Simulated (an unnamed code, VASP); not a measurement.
## Ba (bcc) in two plane-wave programs

Aim: how closely do two programs agree when they are given the same cell, functional and k mesh? The cell is taken from a series of runs on this material, whose earlier steps may have relaxed, scaled, displaced or heated it; both programs get it as it stands.

Calculated with the unnamed code; plane waves, with VASP 6.6.1 beside it; HSE06.

### Step 1. The starting structure

It takes space group Im-3m (No. 229, cubic). The conventional cell has a = 5.020 Å, b = 5.020 Å, c = 5.020 Å, α = 90.00°, β = 90.00°, γ = 90.00°. Nearest to Ba lie 8 Ba at 4.35 Å.

As a file:

```cif
data_structure
_symmetry_space_group_name_H-M 'Im-3m'
_symmetry_Int_Tables_number 229
_cell_length_a 5.0204
_cell_length_b 5.0204
_cell_length_c 5.0204
_cell_angle_alpha 90.000
_cell_angle_beta 90.000
_cell_angle_gamma 90.000
_cell_volume 126.54
loop_
_atom_site_label
_atom_site_type_symbol
_atom_site_symmetry_multiplicity
_atom_site_Wyckoff_symbol
_atom_site_fract_x
_atom_site_fract_y
_atom_site_fract_z
_atom_site_occupancy
Ba1 Ba 2 a 0.00000 0.00000 0.00000 1
```

### Step 2. The unnamed code: single point, HSE06

The unnamed code runs on its default PAW (the set named soft_2) files.

A single point takes one fixed geometry, so differences don't come from the geometry; what else differs is listed under the comparison.

The input, input.yaml:

```yaml
crystal:
  lattice:
    - [-2.5102058144, 2.5102058144, 2.5102058144]
    - [2.5102058144, -2.5102058144, 2.5102058144]
    - [2.5102058144, 2.5102058144, -2.5102058144]
  atoms:
    - { symbol: Ba, position: [0.0, 0.0, 0.0] }
basis:
  ecutwfc: 420
  xc_grid: 2
hamiltonian:
  xc: hse06
kpoints:
  mp_grid: { grid: [6, 6, 6] }
scf:
  occupations: { method: fermi_dirac, width: 0.05 }
  max_iter: 150
output:
  forces: true
  stress: true
checkpoint:
  write: "../hse06.run"
  compress: false
  write_wavefunctions: false
  write_every: 100000
```

Run with:

```console
$ dft run input.yaml --threads 4 --pin off --max-ram 9420MiB --backend cpu --events-out ev --progress --plain --runs-dir out
```

Numbers of over 12 decimals in the logs are rounded to 6 here.

The log of the run:

```text
Warning: output.stress: scf.convergence.dr2_threshold = 1e-7 eV (the SCF's general default) is looser than the 1e-10 eV advised for a printed stress (1e-10 eV for each atom of the cell: 1). What an SCF threshold leaves in a stress goes as its square root, and in the free energy as the threshold itself, and one threshold admits the most on a small cell: [figures from the program's tests cut] Set scf.convergence.dr2_threshold to 1e-10 eV or tighter. The threshold is an SCF's pass mark: one that does not reach it within its budget of iterations ends unconverged, or closes short of it on a stop that the run arms, and scf.convergence.dr2_threshold's page says what that costs each kind of run
Warning: output.stress: scf.exx.energy_threshold = 1e-6 eV is looser than the 1e-8 eV advised for a stress under a hybrid functional (1e-8 eV for each atom of the cell: 1). Every SCF of the exchange loop can meet its threshold on dr2 while the loop round them stops early: no threshold on dr2 bounds what that leaves in the stress. Set scf.exx.energy_threshold to 1e-8 eV or tighter. The threshold is the loop's pass mark: a loop that does not reach it within its budget of cycles ends unconverged, and scf.exx.energy_threshold's page has the law
Engine: dft, aarch64-unknown-linux-gnu
Pseudopotentials: kind: paw
Pseudopotential: Ba, paw, valence charge 10, recommended cutoff 420 eV (normal), Ba.paw
Functional definition: HSE06
  parameter a = 0.25
  parameter omega = 0.11/bohr
  exchange = pbe_x - a*pbe_x_sr(omega) + a*exact_x_sr(omega)
  correlation = pbe_c
Crystal: 1 atoms, lattice volume = 63.269 Å³
Basis set: ecut = 420 eV, 1253 PW (Γ), exchange–correlation on 60×60×60 points (8 copies of the dense FFT grid, shifted against one another)
Bands: 9, of which v1, the nominal top of the filled ones, is band 5 counted from 1 (4 counted from 0)
Symmetry: 48 space group operations
Space group: Im-3m (ITA 229), of the structure as read, at distance tolerance 4.0e-5 Å
k-points: 16 of 216
Non-local potential: Ba, projectors of the file, l = 0: 3, l = 1: 2, l = 2: 2, l = 3: 2
PAW form: soft (Blöchl's): semilocal exchange-correlation on the pseudo side does not see the compensation charge
PAW frozen core: Ba, regenerated for the run's functional, and the local potential with it (the file was generated under x = pbe(κ = 0.804, μ = 0.219515), c = pbe(β = 0.066725))
PAW one-centre angular grid: Ba, 194 points (default); XC on 64 Gauss nodes
Initial density: superposition of atomic densities (neutral atoms: chi_scale 0, normalization atom), corrected by the library's trained network
Initial wavefunctions: pseudopotential atomic-orbital guess
Functional: x = pbe(κ = 0.804, μ = 0.219515), c = pbe(β = 0.066725), warm-up for x = pbe(κ = 0.804, μ = 0.219515) + 0.25 (exact − pbe) at short range (hse, ω = 0.207870 Å⁻¹), c = pbe(β = 0.066725); HSE06 as pw.x's `hse` composes it (authors' and Libxc's form: `xc: wpbeh`)
SCF iter   1: F=—  HF=-5949.538841 eV  |F-HF|=—  |Δ(HF+E_count)|=         —  Δρ=1.09e-3  dr2=1.36e-3  ethr=1.77e-3  ⟨swp⟩=14.6  Hψ=1062  notcnv=1
preconditioner: auto → Kerker (q_TF=auto, 2.006 Å⁻¹)  [metal: Δε(μ)=0.034 eV  Ē_g=2.781 eV  σ=0.050 eV  W_gap=0.16  n_scr=12 (ndim 8)  ℏωp=6.6 eV  f_vac=0.000  D(μ)=1.70/eV (n_scr^D=12)]
SCF iter   2: F=—  HF=-5949.539463 eV  |F-HF|=—  |Δ(HF+E_count)|=   6.21e-4  Δρ=6.98e-4  dr2=7.07e-4  ethr=1.36e-5  ⟨swp⟩=5.4  Hψ=504  notcnv=0  defer=14
iter 3 solved again at ethr=2.93e-7 eV; its pass at ethr=7.07e-6 eV (dr2=2.93e-5 eV) is discarded
SCF iter   3: F=—  HF=-5949.539373 eV  |F-HF|=—  |Δ(HF+E_count)|=   8.97e-5  Δρ=2.58e-4  dr2=3.11e-5  ethr=2.93e-7  ⟨swp⟩=4.6  Hψ=688  notcnv=0  defer=2
SCF iter   4: F=—  HF=-5949.539369 eV  |F-HF|=—  |Δ(HF+E_count)|=   4.43e-6  Δρ=1.37e-4  dr2=9.59e-6  ethr=2.93e-7  ⟨swp⟩=2.2  Hψ=236  notcnv=0  defer=1
SCF iter   5: F=—  HF=-5949.539363 eV  |F-HF|=—  |Δ(HF+E_count)|=   5.28e-6  Δρ=2.07e-5  dr2=3.54e-7  ethr=9.59e-8  ⟨swp⟩=2.6  Hψ=241  notcnv=0  defer=1
SCF iter   6: F=—  HF=-5949.539364 eV  |F-HF|=—  |Δ(HF+E_count)|=   8.44e-7  Δρ=1.85e-5  dr2=2.90e-7  ethr=3.54e-9  ⟨swp⟩=5.1  Hψ=436  notcnv=0  defer=1
SCF iter   7: F=—  HF=-5949.539364 eV  |F-HF|=—  |Δ(HF+E_count)|=   9.85e-8  Δρ=1.26e-5  dr2=1.11e-7  ethr=2.90e-9  ⟨swp⟩=2.1  Hψ=231  notcnv=0  defer=1
SCF iter   8: F=—  HF=-5949.539364 eV  |F-HF|=—  |Δ(HF+E_count)|=   4.43e-8  Δρ=5.32e-6  dr2=1.62e-8  ethr=1.11e-9  ⟨swp⟩=3.0  Hψ=253  notcnv=0
SCF iter   9: F=-5949.539364 eV  HF=-5949.539364 eV  |F-HF|=4.06e-10  |Δ(HF+E_count)|=  8.34e-10  Δρ=6.54e-7  dr2=5.18e-10  ethr=1.62e-10  ⟨swp⟩=4.2  Hψ=368  notcnv=0
SCF 1 converged in 9 iterations: F = -5949.539364 eV  dr2 = 5.18e-10
  greatest PAW one-centre occupation: 0.959 electrons in one spin orbital (limit 2), on the Ba atom at site 0 (counted from 0), in its partial waves of l = 0
Initial density: handed on by an earlier stage of this run
Initial wavefunctions: those handed on with the density
Functional: x = pbe(κ = 0.804, μ = 0.219515) + 0.25 (exact − pbe) at short range (hse, ω = 0.207870 Å⁻¹), c = pbe(β = 0.066725); HSE06 as pw.x's `hse` composes it (authors' and Libxc's form: `xc: wpbeh`)
Exchange kernel: α = 0.2500, screened, ω = 0.2079 Å⁻¹, Wigner–Seitz truncation, v(0) = 1046.8757 eV·Å³, q-mesh 6×6×6, nearest image of the exchange supercell L = 26.09 Å, pair-density grid 15×15×15, without the augmentation charges, whose exchange is taken in its separable form by FFT convolution over the k-point mesh (sized by the pseudopotential files, 24×24×24 at the most), smooth part of the exact exchange by density-matrix convolution
Frozen-core exchange: fock
iter 1 solved again at ethr=7.46e-6 eV; its pass at ethr=1.00e-1 eV (dr2=7.46e-4 eV) is discarded
SCF iter   1: F=—  HF=-5954.318998 eV  |F-HF|=—  |Δ(HF+E_count)|=         —  Δρ=1.13e-3  dr2=1.85e-3  ethr=7.46e-6  ⟨swp⟩=7.3  Hψ=917  notcnv=0
eigensolver tolerance schedule calibrated: the retry pair's looser diagonalisation under-reported the residual by θ = 0.56 (0.13/decade); ethr = c·dr2/N_el runs at the constant in force after the calibration composes with the one it found (an armed cap, an earlier calibration), c = 5.5e-2
preconditioner: auto → none  [insulator: Δε(μ)=0.219 eV  Ē_g=3.283 eV  σ=0.050 eV  W_gap=0.55  n_scr=12 (ndim 8)  ℏωp=6.6 eV  f_vac=0.000  D(μ)=1.04/eV (n_scr^D=0)]
SCF iter   2: F=—  HF=-5954.318445 eV  |F-HF|=—  |Δ(HF+E_count)|=   5.54e-4  Δρ=4.82e-4  dr2=4.13e-4  ethr=7.46e-6  ⟨swp⟩=3.1  Hψ=325  notcnv=0
SCF iter   3: F=—  HF=-5954.320381 eV  |F-HF|=—  |Δ(HF+E_count)|=   1.94e-3  Δρ=2.50e-4  dr2=5.44e-5  ethr=1.17e-6  ⟨swp⟩=4.4  Hψ=399  notcnv=0
SCF iter   4: F=—  HF=-5954.320382 eV  |F-HF|=—  |Δ(HF+E_count)|=   1.27e-6  Δρ=7.49e-5  dr2=7.15e-6  ethr=2.69e-7  ⟨swp⟩=2.2  Hψ=231  notcnv=0
SCF iter   5: F=-5954.320421 eV  HF=-5954.320421 eV  |F-HF|=2.23e-7  |Δ(HF+E_count)|=   3.90e-5  Δρ=3.43e-5  dr2=7.55e-7  ethr=2.06e-8  ⟨swp⟩=5.1  Hψ=544  notcnv=0  defer=1
SCF 2 stopped early in 5 iterations: F = -5954.320421 eV  dr2 = 7.55e-7
  greatest PAW one-centre occupation: 0.960 electrons in one spin orbital (limit 2), on the Ba atom at site 0 (counted from 0), in its partial waves of l = 0
hybrid outer 1: dexx = +2.237e-3 eV, tail = 3.47e-6 eV
Exchange kernel: α = 0.2500, screened, ω = 0.2079 Å⁻¹, Wigner–Seitz truncation, v(0) = 1046.8757 eV·Å³, q-mesh 6×6×6, nearest image of the exchange supercell L = 26.09 Å, pair-density grid 15×15×15, without the augmentation charges, whose exchange is taken in its separable form by FFT convolution over the k-point mesh (sized by the pseudopotential files, 24×24×24 at the most), smooth part of the exact exchange by density-matrix convolution
Frozen-core exchange: fock
SCF iter   1: F=—  HF=-5954.320437 eV  |F-HF|=—  |Δ(HF+E_count)|=         —  Δρ=1.42e-5  dr2=4.88e-8  ethr=1.73e-7  ⟨swp⟩=6.2  Hψ=483  notcnv=0
preconditioner: auto → none  [insulator: Δε(μ)=0.230 eV  Ē_g=3.288 eV  σ=0.050 eV  W_gap=0.56  n_scr=12 (ndim 8)  ℏωp=6.6 eV  f_vac=0.000  D(μ)=1.02/eV (n_scr^D=0)]
SCF iter   2: F=—  HF=-5954.320437 eV  |F-HF|=—  |Δ(HF+E_count)|=   4.12e-8  Δρ=6.90e-6  dr2=1.48e-8  ethr=4.61e-10  ⟨swp⟩=4.9  Hψ=387  notcnv=0
SCF iter   3: F=-5954.320437 eV  HF=-5954.320437 eV  |F-HF|=4.88e-9  |Δ(HF+E_count)|=   2.11e-9  Δρ=2.39e-6  dr2=8.62e-9  ethr=1.21e-10  ⟨swp⟩=3.8  Hψ=359  notcnv=0
SCF 3 converged in 3 iterations: F = -5954.320437 eV  dr2 = 8.62e-9
  Residual-converged pass: ⟨swp⟩=3.8  Hψ=325  notcnv=0  max |occ|·‖R‖ = 2.3e-6 eV (tolerance 2.4e-6 eV)  dr2=8.96e-9  dr2_onsite=8.10e-10  max |Δocc| = 1.9e-11
hybrid outer 2: dexx = +5.127e-8 eV, tail = 1.97e-8 eV, Δε = 3.74e-4 eV (about 3.44e-5 eV left of the loop's levels)
hybrid SCF converged: 2 outer / 8 inner (+9 warm-up), last move |dexx| = 5.13e-8 eV, tail = 1.97e-8 eV
Stability not checked: this state was not tested for a lower state beside it, because the functional holds exact exchange (a hybrid, or Hartree-Fock), whose exchange loop this test does not read (fock_operator; see scf.lower_state_search)
Free energy (F): -5954.320437 eV
Frozen-core exchange: fock
Harris-Foulkes:  -5954.320437 eV  (|F-HF|=4.88e-9)
Internal energy: -5954.311803 eV  (E = F + TS)
E sigma→0 (E₀):  -5954.316120 eV
Entropy (-TS):   -0.008635 eV (-8.635 meV/atom)
Fermi energy:    5.959172 eV
--- Per-component energies (eV) ---
  E_band       = -97.931514
  E_kinetic    = 166.182233
  E_local      = -376.996786  (includes V_loc(G=0)·N_el)
  E_nonlocal   = 56.808139
  E_hartree    = 118.692287
  E_xc         = -133.969463
  E_vxc        = -107.400104  (∫ρ·V_xc dr)
  E_exx        = -18.028404  (= α·E_x^exact, valence–valence)
  E_paw        = -5244.945456  (= ΣΔE_a)
  E_vpaw       = -37.851064  (= ΣTr[D̂ρ^β])
  E_aug_tail   = -0.000002  (compensation charges beyond the density's cutoff)
  E_ewald      = -521.906124
  E_core_change = -0.148227  (= ΣΔE_core)
  E_smearing   = -0.008635  (= −TS)
  E_closure    = 0.000001  (closes the sum)
  Σ components = -5954.320437   (vs F -5954.320437, Δ=9.09e-13)
--- Forces (eV/Å), atoms counted from 1 ---
  atom   1  Ba     0.00000000    -0.00000000    -0.00000000
  max |Σ_I F_I| component: 5.55e-32 eV/Å
--- Stress (GPa, compression-positive) ---
        0.600697       0.000000       0.000000
        0.000000       0.600697      -0.000000
       -0.000000       0.000000       0.600697
  P = ⅓ Tr σ = 0.6007 GPa (6.007 kbar)
--- Band table (eV; the first three rows and the last of 16) ---
  k-point 0: bands = ["-25.4354", "-9.3063", "-9.3063", "-9.3063", "2.5697", "8.1570", "8.1570"]
  k-point 1: bands = ["-25.4234", "-9.4404", "-9.3454", "-9.3075", "3.1415", "7.7431", "7.7441"]
  k-point 2: bands = ["-25.3993", "-9.6889", "-9.4221", "-9.3103", "4.3832", "6.9744", "7.1512"]
  k-point 15: bands = ["-25.3529", "-9.6402", "-9.6402", "-9.6402", "5.2903", "5.2903", "10.2884"]
  guard bands above this table: 2 of the run's 9 bands. The solve was not asked for them (output.publish_guard_bands: true or output.eigenvalues: true publishes all)
```

Run time: 53 s. Hardware: 4 threads of Arm Neoverse V2, overloaded host.

The run ends at a pressure of 0.60 GPa.

(Part 1 of 2 ends here.)

[Lines on the potential files, build, host, timing and source positions are cut from VASP's logs without a mark.]

[Logs are printed without paths, hosts, clocks, repeated set-up lines and the standing remarks that a program may print on its own settings, such as how far it seeks lower states.]

[Hosts, paths, dates, database ids (printed as entryN), source tags and the programs' standing remarks are cut or masked in the printed files.]

[VASP runs that did not converge can be left out without a line of their own.]
